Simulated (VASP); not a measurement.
Here is a VASP 6.6.1 calculation.

INCAR

```
SYSTEM = DyAs
ALGO = Fast ; EDIFF = 1E-6
EDIFFG = -0.01 ; ENCUT = 600
GGA = RE ; IBRION = 2
ISIF = 3 ; ISMEAR = 0
ISPIN = 2 ; LASPH = .TRUE.
LCHARG = .FALSE. ; LDAU = .TRUE.
LDAUJ = 1 0 ; LDAUL = 3 -1
LDAUPRINT = 1 ; LDAUTYPE = 1
LDAUU = 7 0 ; LMAXMIX = 6
LORBIT = 11 ; LREAL = .FALSE.
LWAVE = .FALSE. ; MAGMOM = 0 0 0 0 0 0 0 0
NELM = 150 ; NSW = 60
PREC = Accurate ; SIGMA = 0.05
```

Contents of DyAs.cif:

```cif
data_DyAs
_cell_length_a 5.78000000
_cell_length_b 5.78000000
_cell_length_c 5.78000000
_cell_angle_alpha 90.00000000
_cell_angle_beta 90.00000000
_cell_angle_gamma 90.00000000
_space_group_name_H-M_alt 'Fm-3m'
_space_group_name_Hall '-F 4 2 3'
_space_group_IT_number 225
loop_
_space_group_symop_operation_xyz
'x,y,z'
'-x,-y,-z'
'-y,x,z'
'y,-x,-z'
'-x,-y,z'
'x,y,-z'
'y,-x,z'
'-y,x,-z'
'x,-y,-z'
'-x,y,z'
'-y,-x,-z'
'y,x,z'
'-x,y,-z'
'x,-y,z'
'y,x,-z'
'-y,-x,z'
'z,x,y'
'-z,-x,-y'
'z,-y,x'
'-z,y,-x'
'z,-x,-y'
'-z,x,y'
'z,y,-x'
'-z,-y,x'
'-z,x,-y'
'z,-x,y'
'-z,-y,-x'
'z,y,x'
'-z,-x,y'
'z,x,-y'
'-z,y,x'
'z,-y,-x'
'y,z,x'
'-y,-z,-x'
'x,z,-y'
'-x,-z,y'
'-y,z,-x'
'y,-z,x'
'-x,z,y'
'x,-z,-y'
'-y,-z,x'
'y,z,-x'
'-x,-z,-y'
'x,z,y'
'y,-z,-x'
'-y,z,x'
'x,-z,y'
'-x,z,-y'
'x,y+1/2,z+1/2'
'-x,-y+1/2,-z+1/2'
'-y,x+1/2,z+1/2'
'y,-x+1/2,-z+1/2'
'-x,-y+1/2,z+1/2'
'x,y+1/2,-z+1/2'
'y,-x+1/2,z+1/2'
'-y,x+1/2,-z+1/2'
'x,-y+1/2,-z+1/2'
'-x,y+1/2,z+1/2'
'-y,-x+1/2,-z+1/2'
[... 41 lines left out ...]
'-x+1/2,-y,z+1/2'
'x+1/2,y,-z+1/2'
'y+1/2,-x,z+1/2'
'-y+1/2,x,-z+1/2'
'x+1/2,-y,-z+1/2'
'-x+1/2,y,z+1/2'
'-y+1/2,-x,-z+1/2'
'y+1/2,x,z+1/2'
'-x+1/2,y,-z+1/2'
'x+1/2,-y,z+1/2'
'y+1/2,x,-z+1/2'
'-y+1/2,-x,z+1/2'
'z+1/2,x,y+1/2'
'-z+1/2,-x,-y+1/2'
'z+1/2,-y,x+1/2'
'-z+1/2,y,-x+1/2'
'z+1/2,-x,-y+1/2'
'-z+1/2,x,y+1/2'
'z+1/2,y,-x+1/2'
'-z+1/2,-y,x+1/2'
'-z+1/2,x,-y+1/2'
'z+1/2,-x,y+1/2'
'-z+1/2,-y,-x+1/2'
'z+1/2,y,x+1/2'
'-z+1/2,-x,y+1/2'
'z+1/2,x,-y+1/2'
'-z+1/2,y,x+1/2'
'z+1/2,-y,-x+1/2'
'y+1/2,z,x+1/2'
'-y+1/2,-z,-x+1/2'
'x+1/2,z,-y+1/2'
'-x+1/2,-z,y+1/2'
'-y+1/2,z,-x+1/2'
'y+1/2,-z,x+1/2'
'-x+1/2,z,y+1/2'
'x+1/2,-z,-y+1/2'
'-y+1/2,-z,x+1/2'
'y+1/2,z,-x+1/2'
'-x+1/2,-z,-y+1/2'
'x+1/2,z,y+1/2'
'y+1/2,-z,-x+1/2'
'-y+1/2,z,x+1/2'
'x+1/2,-z,y+1/2'
'-x+1/2,z,-y+1/2'
'x+1/2,y+1/2,z'
'-x+1/2,-y+1/2,-z'
'-y+1/2,x+1/2,z'
'y+1/2,-x+1/2,-z'
'-x+1/2,-y+1/2,z'
'x+1/2,y+1/2,-z'
'y+1/2,-x+1/2,z'
'-y+1/2,x+1/2,-z'
'x+1/2,-y+1/2,-z'
'-x+1/2,y+1/2,z'
'-y+1/2,-x+1/2,-z'
'y+1/2,x+1/2,z'
'-x+1/2,y+1/2,-z'
'x+1/2,-y+1/2,z'
'y+1/2,x+1/2,-z'
'-y+1/2,-x+1/2,z'
'z+1/2,x+1/2,y'
'-z+1/2,-x+1/2,-y'
'z+1/2,-y+1/2,x'
'-z+1/2,y+1/2,-x'
'z+1/2,-x+1/2,-y'
'-z+1/2,x+1/2,y'
'z+1/2,y+1/2,-x'
'-z+1/2,-y+1/2,x'
'-z+1/2,x+1/2,-y'
'z+1/2,-x+1/2,y'
'-z+1/2,-y+1/2,-x'
'z+1/2,y+1/2,x'
'-z+1/2,-x+1/2,y'
'z+1/2,x+1/2,-y'
'-z+1/2,y+1/2,x'
'z+1/2,-y+1/2,-x'
'y+1/2,z+1/2,x'
'-y+1/2,-z+1/2,-x'
'x+1/2,z+1/2,-y'
'-x+1/2,-z+1/2,y'
'-y+1/2,z+1/2,-x'
'y+1/2,-z+1/2,x'
'-x+1/2,z+1/2,y'
'x+1/2,-z+1/2,-y'
'-y+1/2,-z+1/2,x'
'y+1/2,z+1/2,-x'
'-x+1/2,-z+1/2,-y'
'x+1/2,z+1/2,y'
'y+1/2,-z+1/2,-x'
'-y+1/2,z+1/2,x'
'x+1/2,-z+1/2,y'
'-x+1/2,z+1/2,-y'
loop_
_atom_site_label
_atom_site_type_symbol
_atom_site_symmetry_multiplicity
_atom_site_Wyckoff_symbol
_atom_site_fract_x
_atom_site_fract_y
_atom_site_fract_z
_atom_site_occupancy
Dy1 Dy 4 a 0.0000000000 0.0000000000 0.0000000000 1
As1 As 4 b 0.5000000000 0.0000000000 0.0000000000 1
```

The input KPOINTS:

```
k-points
0
G
  5 5 5
  0 0 0
```

The input POSCAR:

```
Dy As
 1.0000000000000000
     5.7800000000000002    0.0000000000000000    0.0000000000000000
     0.0000000000000000    5.7800000000000002    0.0000000000000000
     0.0000000000000000    0.0000000000000000    5.7800000000000002
 Dy  As 
   4   4
Cartesian
  0.0000000000000000  0.0000000000000000  0.0000000000000000
  0.0000000000000000  2.8900000000000001  2.8900000000000001
  2.8900000000000001  0.0000000000000000  2.8900000000000001
  2.8900000000000001  2.8900000000000001  0.0000000000000000
  2.8900000000000001  0.0000000000000000  0.0000000000000000
  0.0000000000000000  2.8900000000000001  0.0000000000000000
  0.0000000000000000  0.0000000000000000  2.8900000000000001
  2.8900000000000001  2.8900000000000001  2.8900000000000001
```

Potentials or basis: VASP PAW PBE potentials, release 64 (Dy_3, As), 4f in core.

Launch:

```console
$ ase convert -i cif -o vasp DyAs.cif POSCAR
$ cat potpaw_PBE.64/Dy_3/POTCAR potpaw_PBE.64/As/POTCAR > POTCAR
$ mpirun -np 1 vasp_std > vasp.out
```

Problem. Estimate the relaxed cell.

Solution. a = 5.859 Å, b = 5.859 Å, c = 5.859 Å, α = 90.00°, β = 90.00°, γ = 90.00°.

Problem. What does it give for the space group after relaxing (to 0.05 Å)?

Solution. Fm-3m (No. 225).

Final structure:
```cif
data_structure
_symmetry_space_group_name_H-M 'P 1'
_symmetry_Int_Tables_number 1
_cell_length_a 5.8585
_cell_length_b 5.8585
_cell_length_c 5.8585
_cell_angle_alpha 90.000
_cell_angle_beta 90.000
_cell_angle_gamma 90.000
_cell_volume 201.08
loop_
_atom_site_label
_atom_site_type_symbol
_atom_site_fract_x
_atom_site_fract_y
_atom_site_fract_z
_atom_site_occupancy
Dy1 Dy 0.00000 0.00000 0.00000 1
Dy2 Dy 0.00000 0.50000 0.50000 1
Dy3 Dy 0.50000 0.00000 0.50000 1
Dy4 Dy 0.50000 0.50000 0.00000 1
As1 As 0.50000 0.00000 0.00000 1
As2 As 0.00000 0.50000 0.00000 1
As3 As 0.00000 0.00000 0.50000 1
As4 As 0.50000 0.50000 0.50000 1
```

Caveat: the magnetic or orbital state may not be the lowest; U is put on an f shell that these potentials keep in the core, so it has next to no effect.

Run time: the revPBE+U cell relaxation behind this (8 atoms in its input) took 5.6 min on one MPI rank of Intel Xeon Platinum 8488C (Sapphire Rapids). The host was shared with other jobs, which can slow a run.
